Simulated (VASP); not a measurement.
# A VASP study of Gd (r2SCAN + U): structure first, properties next, part 2 of 10

Aim: relax Gd, then compute properties on the relaxed cell. Left out of this account: at least 1 further run (phonons: it ended without a result to show). This is not the structure that Gd takes at ambient conditions. The start is a computed cell from the Materials Project.

VASP 6.6.1, plane waves and PAW; the level of theory is named at each step.

Still holding for the runs below: The k-mesh is coarse for a metal.

So far, moment of the cell, from the last line of the log (μB): step 2 (magnetic start: ferromagnetic) 8.21.

The starting crystal is not the ambient structure of Gd (hexagonal, No. 194); it is a model or a phase of other conditions.

### Step 3. Magnetic start: antiferromagnetic, q = (0, 0, 1/2)

This step: r2SCAN, DFT+U (Gd f 5 eV), spin-polarised from an antiferromagnetic start; plane waves and PAW (Gd) (VASP 6.6.1).

System of this step: Gd. It takes space group Fm-3m (No. 225, cubic). The conventional cell has a = 5.172 Å, b = 5.172 Å, c = 5.172 Å, α = 90.00°, β = 90.00°, γ = 90.00°. Nearest to Gd lie 12 Gd at 3.66 Å.

Next, a pattern with opposite moments, which needs a doubled cell; q is given in the reciprocal vectors of the primitive cell.

File INCAR:

```
SYSTEM = Gd
PREC = Accurate
ENCUT = 450
EDIFF = 1E-06
NELM = 150
ISMEAR = 1
SIGMA = 0.2
LREAL = .FALSE.
ALGO = Normal
METAGGA = R2SCAN
LASPH = .TRUE.
NBANDS = 25
ISPIN = 2
MAGMOM = 7 -7
LDAU = .TRUE.
LDAUTYPE = 2
LDAUL = 3
LDAUU = 5
LDAUJ = 0
LDAUPRINT = 1
LMAXMIX = 6
AMIX = 0.2
BMIX = 1E-04
AMIX_MAG = 0.8
BMIX_MAG = 1E-04
LORBIT = 11
LWAVE = .FALSE.
LCHARG = .FALSE.
KPAR = 4
ISIF = 2
```

File POSCAR:

```
Gd
1.0
    0.0000000000      2.5858190855      2.5858190855
    2.5858190855      0.0000000000      2.5858190855
    5.1716381710      5.1716381710      0.0000000000
Gd
2
Direct
    0.0000000000      0.0000000000      0.0000000000
    0.0000000000      0.0000000000      0.5000000000
```

File KPOINTS:

```
Automatic mesh
0
Gamma
8 8 8
0 0 0
```

The projector-augmented-wave data sets are Gd (PBE family, release 64).

The run is started by

```console
$ mpirun -np 4 vasp_std
```

The program printed:

```text
[banner, memory and clock lines left out]
running    4 mpi-ranks, on    1 nodes
 distrk:  each k-point on    1 cores,    4 groups
 distr:  one band on    1 cores,    1 groups

 POSCAR found type information on POSCAR Gd
 POSCAR found :  1 types and       2 ions
 [... a notice as in an earlier step ...]

 LDA part: xc-table for (None), standard interpolation
 POSCAR, INCAR and KPOINTS ok, starting setup
 FFT: planning ... GRIDC
 FFT: planning ... GRID_SOFT
 FFT: planning ... GRID
 WAVECAR not read
 entering main loop
       N       E                     dE             d eps       ncg     rms          rms(c)
DAV:   1     0.219124367537E+03    0.21912E+03   -0.11533E+04  8516   0.627E+03
DAV:   2    -0.210379685960E+02   -0.24016E+03   -0.22991E+03  9772   0.516E+02
DAV:   3    -0.724179215703E+02   -0.51380E+02   -0.50377E+02 12178   0.306E+02
DAV:   4    -0.801190897889E+02   -0.77012E+01   -0.76036E+01 12505   0.868E+01
DAV:   5    -0.819843581614E+02   -0.18653E+01   -0.18596E+01 12561   0.361E+01    0.671E+01
DAV:   6    -0.795888100583E+02    0.23955E+01   -0.27262E+01  9627   0.200E+02    0.413E+01
DAV:   7    -0.813230491862E+02   -0.17342E+01   -0.60651E+00 12358   0.302E+01    0.546E+01
DAV:   8    -0.814525865912E+02   -0.12954E+00   -0.71989E-01 11558   0.652E+00    0.549E+01
DAV:   9    -0.814781381787E+02   -0.25552E-01   -0.21981E-01 11989   0.522E+00    0.376E+01
DAV:  10    -0.814748188872E+02    0.33193E-02   -0.86606E-02 12151   0.294E+00    0.272E+01
DAV:  11    -0.814895568311E+02   -0.14738E-01   -0.72657E-02 11510   0.197E+00    0.851E+00
DAV:  12    -0.814912909623E+02   -0.17341E-02   -0.22021E-02 12520   0.174E+00    0.966E+00
DAV:  13    -0.814918722090E+02   -0.58125E-03   -0.41646E-03 10712   0.515E-01    0.742E+00
DAV:  14    -0.814920327948E+02   -0.16059E-03   -0.29791E-03 12616   0.599E-01    0.240E+00
DAV:  15    -0.814921758877E+02   -0.14309E-03   -0.11206E-03 12072   0.277E-01    0.347E-01
DAV:  16    -0.814922335082E+02   -0.57620E-04   -0.28129E-04 10816   0.129E-01    0.210E-01
DAV:  17    -0.814922640889E+02   -0.30581E-04   -0.13516E-04 11784   0.949E-02    0.201E-01
DAV:  18    -0.814923052878E+02   -0.41199E-04   -0.31875E-04 10696   0.101E-01    0.150E-01
DAV:  19    -0.814923362098E+02   -0.30922E-04   -0.44241E-04 11471   0.109E-01    0.528E-02
DAV:  20    -0.814923490298E+02   -0.12820E-04   -0.16314E-04 11104   0.604E-02    0.169E-02
DAV:  21    -0.814923502355E+02   -0.12057E-05   -0.14175E-05 12126   0.357E-02    0.497E-02
DAV:  22    -0.814923499551E+02    0.28038E-06   -0.19598E-06  7224   0.143E-02
   1 F= -.81492350E+02 E0= -.81493470E+02  d E =0.336064E-02  mag=     0.0000
```

It took 9.6 min on 4 MPI ranks of AMD EPYC 7R43, shared host; peak memory 1.3 GiB; 38 min of CPU time.

From OUTCAR (step 3):

```text
  LATTYP: Found a trigonal (rhomboedric) cell.
 ALAT       =     6.3339373266
 COS(alpha) =     0.8333333333

 Subroutine GETGRP returns: Found 12 space group operations
 (whereof 12 operations were pure point group operations)

The static configuration has the point symmetry D_3d.

 Found     65 irreducible k-points:

   k-points           NKPTS =     65   k-points in BZ     NKDIM =     65   number of bands    NBANDS=     25

   dimension x,y,z NGX =    28 NGY =   28 NGZ =   54
   dimension x,y,z NGXF=    56 NGYF=   56 NGZF=  108

   ENCUT  =  450.0 eV  33.07 Ry    5.75 a.u.   6.33  6.33 12.65*2*pi/ulx,y,z

   NELECT =      36.0000    total number of electrons

atom =   1  type =  1  l = 3

 onsite density matrix

spin component  1

  0.9903  0.0001  0.0002  0.0000 -0.0000 -0.0000 -0.0001
  0.0001  0.9901  0.0001  0.0001  0.0001 -0.0000 -0.0001
  0.0002  0.0001  0.9902  0.0000  0.0000  0.0001  0.0000
  0.0000  0.0001  0.0000  0.9904  0.0000 -0.0000 -0.0000
 -0.0000  0.0001  0.0000  0.0000  0.9902 -0.0001 -0.0002
 -0.0000 -0.0000  0.0001 -0.0000 -0.0001  0.9901 -0.0000
 -0.0001 -0.0001  0.0000 -0.0000 -0.0002 -0.0000  0.9903

spin component  2

  0.0008 -0.0003  0.0004 -0.0001 -0.0001 -0.0000  0.0001
 -0.0003  0.0014 -0.0002 -0.0004 -0.0002  0.0000  0.0003
  0.0004 -0.0002  0.0006 -0.0001 -0.0000  0.0000  0.0001
 -0.0001 -0.0004 -0.0001  0.0011 -0.0001  0.0000  0.0001
 -0.0001 -0.0002 -0.0000 -0.0001  0.0006 -0.0000 -0.0004
 -0.0000  0.0000  0.0000  0.0000 -0.0000  0.0003 -0.0000
  0.0001  0.0003  0.0001  0.0001 -0.0004 -0.0000  0.0008

 occupancies and eigenvectors

  o =  0.0002  v =  0.0000  0.0000  0.0000  0.0000  0.0000  0.0000  0.0000  0.3536 -0.0000 -0.4564 -0.0000  0.4564  0.5774  0.3536      0.0000  0.0000  0.0000  0.0000  0.0000  0.0000  0.0000  0.0000  0.0000  0.0000  0.0000  0.0000  0.0000  0.0000
  o =  0.0004  v =  0.0000  0.0000  0.0000  0.0000  0.0000  0.0000  0.0000 -0.2861  0.0000  0.4136  0.0048 -0.2612  0.8078 -0.1619      0.0000  0.0000  0.0000  0.0000  0.0000  0.0000  0.0000  0.0000  0.0000  0.0000  0.0000  0.0000  0.0000  0.0000
  o =  0.0004  v =  0.0000  0.0000  0.0000  0.0000  0.0000  0.0000  0.0000  0.4104  0.0000 -0.4953 -0.0341 -0.5900  0.1135 -0.4734      0.0000  0.0000  0.0000  0.0000  0.0000  0.0000  0.0000  0.0000  0.0000  0.0000  0.0000  0.0000  0.0000  0.0000
  o =  0.0005  v =  0.0000  0.0000  0.0000  0.0000  0.0000  0.0000  0.0000  0.3851  0.5368  0.2983  0.4871  0.2983 -0.0000 -0.3851      0.0000  0.0000  0.0000  0.0000  0.0000  0.0000  0.0000  0.0000  0.0000  0.0000  0.0000  0.0000  0.0000  0.0000
  o =  0.0012  v =  0.0000  0.0000  0.0000  0.0000  0.0000  0.0000  0.0000  0.1786  0.0000  0.1798 -0.7978  0.3549  0.0072 -0.4164      0.0000  0.0000  0.0000  0.0000  0.0000  0.0000  0.0000  0.0000  0.0000  0.0000  0.0000  0.0000  0.0000  0.0000
  o =  0.0012  v =  0.0000  0.0000  0.0000  0.0000  0.0000  0.0000  0.0000 -0.6201 -0.0000 -0.4669  0.1704  0.3527  0.0337 -0.4930      0.0000  0.0000  0.0000  0.0000  0.0000  0.0000  0.0000  0.0000  0.0000  0.0000  0.0000  0.0000  0.0000  0.0000
  o =  0.0018  v =  0.0000  0.0000  0.0000  0.0000  0.0000  0.0000  0.0000 -0.2450  0.8437 -0.1898 -0.3099 -0.1898  0.0000  0.2450      0.0000  0.0000  0.0000  0.0000  0.0000  0.0000  0.0000  0.0000  0.0000  0.0000  0.0000  0.0000  0.0000  0.0000
  o =  0.9900  v = -0.3536  0.0000  0.4564 -0.0000 -0.4564 -0.5774 -0.3536  0.0000  0.0000  0.0000  0.0000  0.0000  0.0000  0.0000      0.0000  0.0000  0.0000  0.0000  0.0000  0.0000  0.0000  0.0000  0.0000  0.0000  0.0000  0.0000  0.0000  0.0000
  o =  0.9900  v =  0.1798 -0.9191  0.1393  0.2275  0.1393 -0.0000 -0.1798  0.0000  0.0000  0.0000  0.0000  0.0000  0.0000  0.0000      0.0000  0.0000  0.0000  0.0000  0.0000  0.0000  0.0000  0.0000  0.0000  0.0000  0.0000  0.0000  0.0000  0.0000
  o =  0.9902  v =  0.4067  0.0000 -0.6104  0.1233 -0.5660 -0.0706 -0.3486  0.0000  0.0000  0.0000  0.0000  0.0000  0.0000  0.0000      0.0000  0.0000  0.0000  0.0000  0.0000  0.0000  0.0000  0.0000  0.0000  0.0000  0.0000  0.0000  0.0000  0.0000
  o =  0.9902  v =  0.2974  0.0000 -0.2007 -0.0108  0.3041 -0.8040  0.3637  0.0000  0.0000  0.0000  0.0000  0.0000  0.0000  0.0000      0.0000  0.0000  0.0000  0.0000  0.0000  0.0000  0.0000  0.0000  0.0000  0.0000  0.0000  0.0000  0.0000  0.0000
  o =  0.9904  v =  0.6421  0.0000  0.4732 -0.5064 -0.2695  0.0964  0.1594  0.0000  0.0000  0.0000  0.0000  0.0000  0.0000  0.0000      0.0000  0.0000  0.0000  0.0000  0.0000  0.0000  0.0000  0.0000  0.0000  0.0000  0.0000  0.0000  0.0000  0.0000
  o =  0.9904  v =  0.0234  0.0000  0.1728  0.6284 -0.4257  0.0777  0.6224  0.0000  0.0000  0.0000  0.0000  0.0000  0.0000  0.0000      0.0000  0.0000  0.0000  0.0000  0.0000  0.0000  0.0000  0.0000  0.0000  0.0000  0.0000  0.0000  0.0000  0.0000
  o =  0.9906  v = -0.4195 -0.3940 -0.3250 -0.5307 -0.3250  0.0000  0.4195  0.0000  0.0000  0.0000  0.0000  0.0000  0.0000  0.0000      0.0000  0.0000  0.0000  0.0000  0.0000  0.0000  0.0000  0.0000  0.0000  0.0000  0.0000  0.0000  0.0000  0.0000

atom =   2  type =  1  l = 3

 onsite density matrix

spin component  1

  0.0008 -0.0003  0.0004 -0.0001 -0.0001 -0.0000  0.0001
 -0.0003  0.0014 -0.0002 -0.0004 -0.0002  0.0000  0.0003
  0.0004 -0.0002  0.0006 -0.0001 -0.0000  0.0000  0.0001
 -0.0001 -0.0004 -0.0001  0.0011 -0.0001 -0.0000  0.0001
[...]
o =  0.0012  v =  0.1360  0.0000  0.1476 -0.7843  0.3780  0.0095 -0.4490  0.0000  0.0000  0.0000  0.0000  0.0000  0.0000  0.0000      0.0000  0.0000  0.0000  0.0000  0.0000  0.0000  0.0000  0.0000  0.0000  0.0000  0.0000  0.0000  0.0000  0.0000
  o =  0.0012  v = -0.6308 -0.0000 -0.4780  0.2243  0.3277  0.0331 -0.4635  0.0000  0.0000  0.0000  0.0000  0.0000  0.0000  0.0000      0.0000  0.0000  0.0000  0.0000  0.0000  0.0000  0.0000  0.0000  0.0000  0.0000  0.0000  0.0000  0.0000  0.0000
  o =  0.0018  v = -0.2450  0.8437 -0.1898 -0.3099 -0.1898  0.0000  0.2450  0.0000  0.0000  0.0000  0.0000  0.0000  0.0000  0.0000      0.0000  0.0000  0.0000  0.0000  0.0000  0.0000  0.0000  0.0000  0.0000  0.0000  0.0000  0.0000  0.0000  0.0000
  o =  0.9900  v =  0.0000  0.0000  0.0000  0.0000  0.0000  0.0000  0.0000  0.3536  0.0000 -0.4564 -0.0000  0.4564  0.5774  0.3536      0.0000  0.0000  0.0000  0.0000  0.0000  0.0000  0.0000  0.0000  0.0000  0.0000  0.0000  0.0000  0.0000  0.0000
  o =  0.9900  v =  0.0000  0.0000  0.0000  0.0000  0.0000  0.0000  0.0000 -0.1798  0.9191 -0.1393 -0.2275 -0.1393 -0.0000  0.1798      0.0000  0.0000  0.0000  0.0000  0.0000  0.0000  0.0000  0.0000  0.0000  0.0000  0.0000  0.0000  0.0000  0.0000
  o =  0.9902  v =  0.0000  0.0000  0.0000  0.0000  0.0000  0.0000  0.0000  0.4109  0.0000 -0.3837  0.0288  0.1092 -0.7850  0.2346      0.0000  0.0000  0.0000  0.0000  0.0000  0.0000  0.0000  0.0000  0.0000  0.0000  0.0000  0.0000  0.0000  0.0000
  o =  0.9902  v =  0.0000  0.0000  0.0000  0.0000  0.0000  0.0000  0.0000  0.2916  0.0000 -0.5154  0.1204 -0.6332  0.1876 -0.4458      0.0000  0.0000  0.0000  0.0000  0.0000  0.0000  0.0000  0.0000  0.0000  0.0000  0.0000  0.0000  0.0000  0.0000
  o =  0.9904  v =  0.0000  0.0000  0.0000  0.0000  0.0000  0.0000  0.0000 -0.5941 -0.0000 -0.3840  0.6929  0.1051 -0.0635  0.0664      0.0000  0.0000  0.0000  0.0000  0.0000  0.0000  0.0000  0.0000  0.0000  0.0000  0.0000  0.0000  0.0000  0.0000
  o =  0.9904  v =  0.0000  0.0000  0.0000  0.0000  0.0000  0.0000  0.0000 -0.2446 -0.0000 -0.3262 -0.4138  0.4927 -0.1062 -0.6391      0.0000  0.0000  0.0000  0.0000  0.0000  0.0000  0.0000  0.0000  0.0000  0.0000  0.0000  0.0000  0.0000  0.0000
  o =  0.9906  v =  0.0000  0.0000  0.0000  0.0000  0.0000  0.0000  0.0000 -0.4195 -0.3940 -0.3250 -0.5307 -0.3250  0.0000  0.4195      0.0000  0.0000  0.0000  0.0000  0.0000  0.0000  0.0000  0.0000  0.0000  0.0000  0.0000  0.0000  0.0000  0.0000

 E-fermi :   2.8291

 spin component 1
 k-point     1 :       0.0000    0.0000    0.0000
  band No.  band energies     occupation
    ...
     13      -5.2664      1.00000
     14      -5.2664      1.00000
     15      -5.2326      1.00000
     16      -2.1817      1.00000
     17       0.8687      1.00000
     18       3.7810     -0.00000
     19       4.1504     -0.00000
     20       4.1504     -0.00000
     21       4.9395     -0.00000
     22       5.1220     -0.00000
    ...

 k-point     2 :       0.1250    0.0000    0.0000
  band No.  band energies     occupation
    ...
     13      -5.2733      1.00000
     14      -5.2680      1.00000
     15      -5.2433      1.00000
     16      -1.7637      1.00000
     17       1.1975      1.00000
     18       3.2377     -0.00693
     19       3.8066     -0.00000
     20       4.4891     -0.00000
     21       4.7241     -0.00000
     22       5.1624     -0.00000
    ...

 k-point     3 :       0.2500    0.0000    0.0000
  band No.  band energies     occupation
    ...
     14      -5.2727      1.00000
     15      -5.2599      1.00000
     16      -0.7084      1.00000
     17       1.6183      1.00000
     18       2.5449      1.03099
     19       3.1599     -0.02058
     20       4.3166     -0.00000
     21       4.9736     -0.00000
     22       5.2349     -0.00000
     23       5.6250     -0.00000
    ...

 k-point     4 :       0.3750    0.0000    0.0000
  band No.  band energies     occupation
    ...
     14      -5.2644      1.00000
     15      -5.2622      1.00000
     16       0.2688      1.00000
     17       1.2125      1.00000
     18       2.1064      1.00000
     19       3.2651     -0.00428
     20       4.6880     -0.00000
     21       4.9177     -0.00000
     22       4.9394     -0.00000
     23       6.5806     -0.00000
    ...

  Total       -0.5608243     -0.5608243     -0.5608243      0.3631612     -0.3631612     -0.3631612
  in kB      -12.9922086    -12.9922086    -12.9922086      8.4130924     -8.4130924     -8.4130924
  external PRESSURE =     -12.9922086 kB  Pullay stress =       0.0000000 kB

  energy-cutoff  :      450.00
  volume of cell :       69.16
      direct lattice vectors                 reciprocal lattice vectors
     0.000000000  2.585819085  2.585819085    -0.193362329  0.193362329  0.193362329
     2.585819085  0.000000000  2.585819085     0.193362329 -0.193362329  0.193362329
     5.171638171  5.171638171  0.000000000     0.096681164  0.096681164 -0.096681164

 POSITION                                       TOTAL-FORCE (eV/Angst)
 -----------------------------------------------------------------------------------
      0.00000      0.00000      0.00000        -0.000000     -0.000000     -0.000000
      2.58582      2.58582      0.00000         0.000000      0.000000      0.000000
 -----------------------------------------------------------------------------------
    total drift:                                0.000000      0.000000     -0.000000

  FREE ENERGIE OF THE ION-ELECTRON SYSTEM (eV)
  ---------------------------------------------------
  free  energy   TOTEN  =       -81.4923499551 eV

  energy  without entropy=      -81.4957105908  energy(sigma->0) =      -81.49347017

 total charge
# of ion       s       p       d       f       tot
--------------------------------------------------
    1        2.075   5.596   0.587   6.932  15.191
    2        2.075   5.596   0.587   6.932  15.191
--------------------------------------------------
tot          4.150  11.193   1.174  13.865  30.381

 magnetization (x)
# of ion       s       p       d       f       tot
--------------------------------------------------
    1        0.009  -0.119   0.272   6.921   7.082
    2       -0.009   0.119  -0.272  -6.921  -7.082
--------------------------------------------------
tot          0.000   0.000  -0.000   0.000   0.000

[... 7 further parts left out ...]
```

Numbers from this step:

- SCF cycles: 22
- electrons: 36
- bands: 25
- irreducible k-points: 65
- symmetry operations: 12
- free energy (TOTEN): -81.4923 eV
- energy at zero smearing: -81.4935 eV
- Fermi energy: 2.829 eV
- pressure: -1.299 GPa

Spin moment in the PAW sphere by atom:

```csv
atom,spin moment in the PAW sphere (μB)
Gd1,7.08
Gd2,-7.08
```

The energy lies +76.6 meV an atom from the first pattern. The run ends antiferromagnetic with a largest moment of 7.08 μB, and the mesh shows no gap.

(Part 2 of 10 ends here.)

[Lines on the potential files, build, host, timing and source positions are cut from VASP's logs without a mark.]

[Logs are printed without paths, hosts, clocks, repeated set-up lines and the standing remarks that a program may print on its own settings, such as how far it seeks lower states.]

[Hosts, paths, dates, database ids (printed as entryN), source tags and the programs' standing remarks are cut or masked in the printed files.]

[A measured line is paired with the nearest computed mode of its activity, which favours agreement.]

[In band tables of VASP the shares of atoms and orbitals are scaled to a sum of 1 inside the atoms' spheres.]
